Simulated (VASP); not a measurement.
# GaPt (P2_13) in VASP: single point with PBEsol

Aim: the single point of GaPt with PBEsol.

Program: VASP 6.6.1. These are calculated values, not measurements. Logs are shortened: lines on timing, memory, paths and dates and some standing lists are left out, and cuts for length are marked.

## Step 1: The cell of the first run

It takes space group P2_13 (No. 198, cubic). The conventional cell has a = 4.902 Å, b = 4.902 Å, c = 4.902 Å, α = 90.00°, β = 90.00°, γ = 90.00°. Ga (site symmetry 3) has 7 Pt at 2.59 to 2.67 Å and 6 Ga at 3.03 Å within 3.4 Å. Pt (site symmetry 3) has 7 Ga at 2.59 to 2.67 Å and 6 Pt at 3.02 Å within 3.4 Å.

## Step 2: Single point, PBEsol

INCAR reads:

```
PREC = Accurate
ENCUT = 520
EDIFF = 1E-6
ISMEAR = 0
SIGMA = 0.1
LREAL = False
LASPH = True
NELM = 100
ALGO = Fast
ISIF = 2
LWAVE = False
LCHARG = False
GGA = PS
NBANDS = 56
```

KPOINTS reads:

```
Automatic mesh
0
Gamma
  8 8 8
```

POSCAR reads:

```
GaPt
1.0
    4.9024426975      0.0000000000      0.0000000000
    0.0000000000      4.9024426975      0.0000000000
    0.0000000000      0.0000000000      4.9024426975
Ga Pt
4 4
Direct
    0.0932088509      0.0932088509      0.0932088509
    0.4067911491      0.9067911491      0.5932088509
    0.9067911491      0.5932088509      0.4067911491
    0.5932088509      0.4067911491      0.9067911491
    0.3982130357      0.3982130357      0.3982130357
    0.1017869643      0.6017869643      0.8982130357
    0.6017869643      0.8982130357      0.1017869643
    0.8982130357      0.1017869643      0.6017869643
```

Potentials or basis: VASP PAW PBE potentials, release 64 (Ga_d, Pt).

On the command line:

```console
$ cat potpaw_PBE.64/Ga_d/POTCAR potpaw_PBE.64/Pt/POTCAR > POTCAR
$ mpirun -np 1 vasp_std > vasp.out
```

OUTCAR:

```text
PREC = Accurate
   ENCUT = 520
   EDIFF = 1E-6
   ISMEAR = 0
   LREAL = False
   LASPH = True
   NELM = 100
   ISIF = 2
   GGA = PS

 ion  position               nearest neighbor table
   1  0.093  0.093  0.093-   5 2.59   6 2.59   7 2.59   8 2.59   6 2.67   8 2.67   7 2.67
   2  0.407  0.907  0.593-   6 2.59   5 2.59   7 2.59   8 2.59   7 2.67   5 2.67   8 2.67
   3  0.907  0.593  0.407-   7 2.59   6 2.59   5 2.59   8 2.59   8 2.67   6 2.67   5 2.67
   4  0.593  0.407  0.907-   8 2.59   6 2.59   7 2.59   5 2.59   6 2.67   5 2.67   7 2.67
   5  0.398  0.398  0.398-   1 2.59   2 2.59   3 2.59   4 2.59   2 2.67   4 2.67   3 2.67   6 3.02
                             7 3.02   8 3.02   6 3.02   7 3.02   8 3.02
   6  0.102  0.602  0.898-   2 2.59   1 2.59   3 2.59   4 2.59   3 2.67   1 2.67   4 2.67   8 3.02
                             5 3.02   5 3.02   8 3.02   7 3.02   7 3.02
   7  0.602  0.898  0.102-   3 2.59   2 2.59   1 2.59   4 2.59   4 2.67   2 2.67   1 2.67   8 3.02
                             5 3.02   8 3.02   5 3.02   6 3.02   6 3.02
   8  0.898  0.102  0.602-   4 2.59   2 2.59   3 2.59   1 2.59   2 2.67   1 2.67   3 2.67   7 3.02
                             5 3.02   7 3.02   6 3.02   6 3.02   5 3.02

  LATTYP: Found a simple cubic cell.
 ALAT       =     4.9024426975

  Lattice vectors:

 A1 = (   4.9024426975,   0.0000000000,   0.0000000000)
 A2 = (   0.0000000000,   4.9024426975,   0.0000000000)
 A3 = (   0.0000000000,   0.0000000000,   4.9024426975)

Analysis of symmetry for initial positions (statically):
=====================================================================
 Subroutine PRICEL returns:
 Original cell was already a primitive cell.

 Routine SETGRP: Setting up the symmetry group for a
 simple cubic supercell.

 Subroutine GETGRP returns: Found 12 space group operations
 (whereof  3 operations were pure point group operations)
 out of a pool of 48 trial point group operations.

The static configuration has the point symmetry C_3 .
 The point group associated with its full space group is T   .

Analysis of symmetry for dynamics (positions and initial velocities):
=====================================================================
 Subroutine PRICEL returns:
 Original cell was already a primitive cell.

 Routine SETGRP: Setting up the symmetry group for a
 simple cubic supercell.

 Subroutine GETGRP returns: Found 12 space group operations
 (whereof  3 operations were pure point group operations)
 out of a pool of 48 trial point group operations.

The dynamic configuration has the point symmetry C_3 .
 The point group associated with its full space group is T   .

 Subroutine INISYM returns: Found 12 space group operations
 (whereof  3 operations are pure point group operations),
 and found     1 'primitive' translations

----------------------------------------------------------------------------------------

                                     Primitive cell

  volume of cell :     117.8250

  direct lattice vectors                    reciprocal lattice vectors
     4.902442697  0.000000000  0.000000000     0.203979947  0.000000000  0.000000000
     0.000000000  4.902442697  0.000000000     0.000000000  0.203979947  0.000000000
     0.000000000  0.000000000  4.902442697     0.000000000  0.000000000  0.203979947

  length of vectors
     4.902442697  4.902442697  4.902442697     0.203979947  0.203979947  0.203979947

  position of ions in fractional coordinates (direct lattice)
     0.093208851  0.093208851  0.093208851
     0.406791149  0.906791149  0.593208851
     0.906791149  0.593208851  0.406791149
     0.593208851  0.406791149  0.906791149
     0.398213036  0.398213036  0.398213036
     0.101786964  0.601786964  0.898213036
     0.601786964  0.898213036  0.101786964
     0.898213036  0.101786964  0.601786964

  ion indices of the primitive-cell ions
   primitive index   ion index
                 1           1
                 2           2
                 3           3
                 4           4
                 5           5
                 6           6
                 7           7
                 8           8

----------------------------------------------------------------------------------------

 KPOINTS: Automatic mesh

Automatic generation of k-mesh.
 Grid dimensions read from file:
 generate k-points for:    8    8    8

 Generating k-lattice:

  Cartesian coordinates                     Fractional coordinates (reciprocal lattice)
     0.025497493  0.000000000  0.000000000     0.125000000  0.000000000  0.000000000
     0.000000000  0.025497493  0.000000000     0.000000000  0.125000000  0.000000000
     0.000000000  0.000000000  0.025497493     0.000000000  0.000000000  0.125000000

  Length of vectors
     0.025497493  0.025497493  0.025497493

  Shift w.r.t. Gamma in fractional coordinates (k-lattice)
     0.000000000  0.000000000  0.000000000

 Subroutine IBZKPT returns following result:
 ===========================================

 Found     45 irreducible k-points:

 Following reciprocal coordinates:
            Coordinates               Weight
  0.000000  0.000000  0.000000      1.000000
  0.125000  0.000000  0.000000      6.000000
  0.250000  0.000000  0.000000      6.000000
  0.375000  0.000000  0.000000      6.000000
  0.500000  0.000000  0.000000      3.000000
  0.125000  0.125000  0.000000     12.000000
[... 16 lines left out ...]
  0.250000  0.125000  0.125000     24.000000
  0.375000  0.125000  0.125000     24.000000
 [... further k-points ...]
   k-points           NKPTS =     45   k-points in BZ     NKDIM =     45   number of bands    NBANDS=     56
   number of dos      NEDOS =    301   number of ions     NIONS =      8
   total plane-waves  NPLWV =  46656
   dimension x,y,z NGX =    36 NGY =   36 NGZ =   36
   dimension x,y,z NGXF=    72 NGYF=   72 NGZF=   72
   ions per type =               4   4
   NGX,Y,Z   is equivalent  to a cutoff of  12.21, 12.21, 12.21 a.u.
   NGXF,Y,Z  is equivalent  to a cutoff of  24.42, 24.42, 24.42 a.u.
 SYSTEM =  unknown system
   PREC   = accura    normal or accurate (medium, high low for compatibility)
   ISTART =      0    job   : 0-new  1-cont  2-samecut
   ICHARG =      2    charge: 1-file 2-atom 10-const
   ISPIN  =      1    spin polarized calculation?
   LNONCOLLINEAR =      F non collinear calculations
   LSORBIT =      F    spin-orbit coupling
   LASPH  =      T    aspherical Exc in radial PAW
   ENCUT  =  520.0 eV  38.22 Ry    6.18 a.u.   9.12  9.12  9.12*2*pi/ulx,y,z
   NELM   =    100;   NELMIN=  2; NELMDL= -5     # of ELM steps
   EDIFF  = 0.1E-05   stopping-criterion for ELM
   LREAL  =      F    real-space projection
   EDIFFG = 0.1E-04   stopping-criterion for IOM
   NSW    =      0    number of steps for IOM
   IBRION =     -1    ionic relax: 0-MD 1-quasi-New 2-CG
   NFREE  =      0    steps in history (QN), initial steepest desc. (CG)
   ISIF   =      2    stress and relaxation
   ISYM   =      2    0-nonsym 1-usesym 2-fastsym
   POTIM  = 0.5000    time-step for ionic-motion
   TEBEG  =    0.0;   TEEND  =   0.0 temperature during run
   PSTRESS=    0.0 pullay stress
   NELECT =      92.0000    total number of electrons
   NUPDOWN=      -1.0000    fix difference up-down
   EMIN   =  10.00;   EMAX   =-10.00  energy-range for DOS
   EFERMI =   0.00;   METHOD = LEGACY
   ISMEAR =     0;   SIGMA  =   0.10  broadening in eV -4-tet -1-fermi 0-gaus
   EFERMI_NEDOS =   21; number of points for ismear=-14 and -15
   IALGO  =     68    algorithm
   IMIX   =      4    mixing-type and parameters
     AMIX     =   0.40;   BMIX     =  1.00
     AMIX_MAG =   1.60;   BMIX_MAG =  1.00
  volume/ion in A,a.u.               =      14.73        99.39
  Fermi-wavevector in a.u.,A,eV,Ry     =   1.507503  2.848768 30.920137  2.272566
  Thomas-Fermi vector in A             =   2.618081
   LORBIT       =      0    0 simple, 1 ext, 2 COOP (PROOUT), +10 PAW based schemes
   GGA     = PS    functional components
   LHFCALC =     F    Hartree Fock is set to
   AEXX    =    0.0000 exact exchange contribution
   IVDW    =     0    specifies the selected vdW correction
   LEPSILON=     F    determine dielectric tensor
   LRPA    =     F    only Hartree local field effects (RPA)
 non-spin polarized calculation
 RMM-DIIS sequential band-by-band and
 Gauss-broadening in eV      SIGMA  =   0.10
  energy-cutoff  :      520.00
  volume of cell :      117.83
 maximum number of plane-waves:      3196
   NGX = 19   NGY = 19   NGZ = 19

 number of electron      91.9999988 magnetization

 Free energy of the ion-electron system (eV)
  ---------------------------------------------------
  ext. energy  EPLUGINS =         0.00000000
  ---------------------------------------------------
  free energy    TOTEN  =       -46.54806269 eV

  energy without entropy =      -46.53888872  energy(sigma->0) =      -46.54347571

 E-fermi :   9.6569     XC(G=0): -13.1007

 val. band max:        9.6256725662   @ k =   0.3750   0.3750   0.0000
 cond. band min:       9.6649807801   @ k =   0.5000   0.3750   0.0000
 fundamental gap:      0.0393082139
 Fermi energy:         9.6568738087

 k-point     1 :       0.0000    0.0000    0.0000
  band No.  band energies     occupation
      1      -5.3153      2.00000
      2      -5.3153      2.00000
      3      -5.3153      2.00000
      4      -5.2984      2.00000
      5      -5.2984      2.00000
      6      -5.2984      2.00000
[... 48 lines left out ...]
     55      14.6326      0.00000
     56      14.6346      0.00000

 k-point     2 :       0.1250    0.0000    0.0000
  band No.  band energies     occupation
      1      -5.3237      2.00000
      2      -5.3198      2.00000
      3      -5.3115      2.00000
      4      -5.3012      2.00000
      5      -5.2989      2.00000
      6      -5.2866      2.00000
[... 48 lines left out ...]
     55      14.8346      0.00000
     56      15.4004      0.00000

 k-point     3 :       0.2500    0.0000    0.0000
  band No.  band energies     occupation
      1      -5.3342      2.00000
      2      -5.3236      2.00000
      3      -5.3100      2.00000
      4      -5.3030      2.00000
      5      -5.2959      2.00000
      6      -5.2698      2.00000
[... 1172 lines left out ...]
 k-point    23 :       0.2500    0.1250    0.1250
  band No.  band energies     occupation
      1      -5.3389      2.00000
      2      -5.3277      2.00000
      3      -5.3197      2.00000
      4      -5.3067      2.00000
      5      -5.2758      2.00000
      6      -5.2642      2.00000
[... 48 lines left out ...]
     55      15.1392      0.00000
     56      15.7252      0.00000

 k-point    24 :       0.3750    0.1250    0.1250
  band No.  band energies     occupation
      1      -5.3415      2.00000
      2      -5.3311      2.00000
      3      -5.3173      2.00000
      4      -5.3024      2.00000
      5      -5.2808      2.00000
      6      -5.2645      2.00000
[... 48 lines left out ...]
     55      15.2547      0.00000
     56      16.1324      0.00000

 [... further k-points ...]
[... 5 lines left out ...]
  --------------------------------------------------------------------------------------
  -------------------------------------------------------------------------------------
  Total        0.0747625      0.0747625      0.0747625      0.0000000     -0.0000000      0.0000000
  in kB        1.0166153      1.0166153      1.0166153      0.0000000     -0.0000000      0.0000000
  external PRESSURE =       1.0166153 kB  Pullay stress =       0.0000000 kB

 VOLUME and BASIS-vectors are now :
 -----------------------------------------------------------------------------
  energy-cutoff  :      520.00
  volume of cell :      117.83
      direct lattice vectors                 reciprocal lattice vectors
     4.902442697  0.000000000  0.000000000     0.203979947  0.000000000  0.000000000
     0.000000000  4.902442697  0.000000000     0.000000000  0.203979947  0.000000000
     0.000000000  0.000000000  4.902442697     0.000000000  0.000000000  0.203979947

 POSITION                                       TOTAL-FORCE (eV/Angst)
 -----------------------------------------------------------------------------------
      0.45695      0.45695      0.45695        -0.001187     -0.001187     -0.001187
      1.99427      4.44549      2.90817         0.001187      0.001187     -0.001187
      4.44549      2.90817      1.99427         0.001187     -0.001187      0.001187
      2.90817      1.99427      4.44549        -0.001187      0.001187      0.001187
      1.95222      1.95222      1.95222         0.001950      0.001950      0.001950
      0.49900      2.95023      4.40344        -0.001950     -0.001950      0.001950
      2.95023      4.40344      0.49900        -0.001950      0.001950     -0.001950
      4.40344      0.49900      2.95023         0.001950     -0.001950     -0.001950
 -----------------------------------------------------------------------------------
    total drift:                                0.000001      0.000000     -0.000000

  FREE ENERGIE OF THE ION-ELECTRON SYSTEM (eV)
  ---------------------------------------------------
  free  energy   TOTEN  =       -46.5480626927 eV

  energy  without entropy=      -46.5388887232  energy(sigma->0) =      -46.54347571
```

It took 4.2 min on 1 thread of Intel Xeon Platinum 8375C at 2.90GHz (Ice Lake), shared host; peak memory 0.36 GiB.

What came out:

| Quantity | Value |
| --- | --- |
| Free energy | -46.5481 eV |
| Pressure | 0.1 GPa |
| Largest force | 0.003 eV/Å |
| Band gap on the k mesh | zero (band 46 reaches 10.02 eV, above the bottom of band 47 at 8.83 eV) |

Forces in eV/Å, atoms in the order of the input:
```
Ga  -0.001 -0.001 -0.001
Ga   0.001  0.001 -0.001
Ga   0.001 -0.001  0.001
Ga  -0.001  0.001  0.001
Pt   0.002  0.002  0.002
Pt  -0.002 -0.002  0.002
Pt  -0.002  0.002 -0.002
Pt   0.002 -0.002 -0.002
```

Caveat: the PAW data sets were made with another functional, which shifts forces and pressure a little; spin-orbit coupling is left out, which moves the levels of the heavy elements.
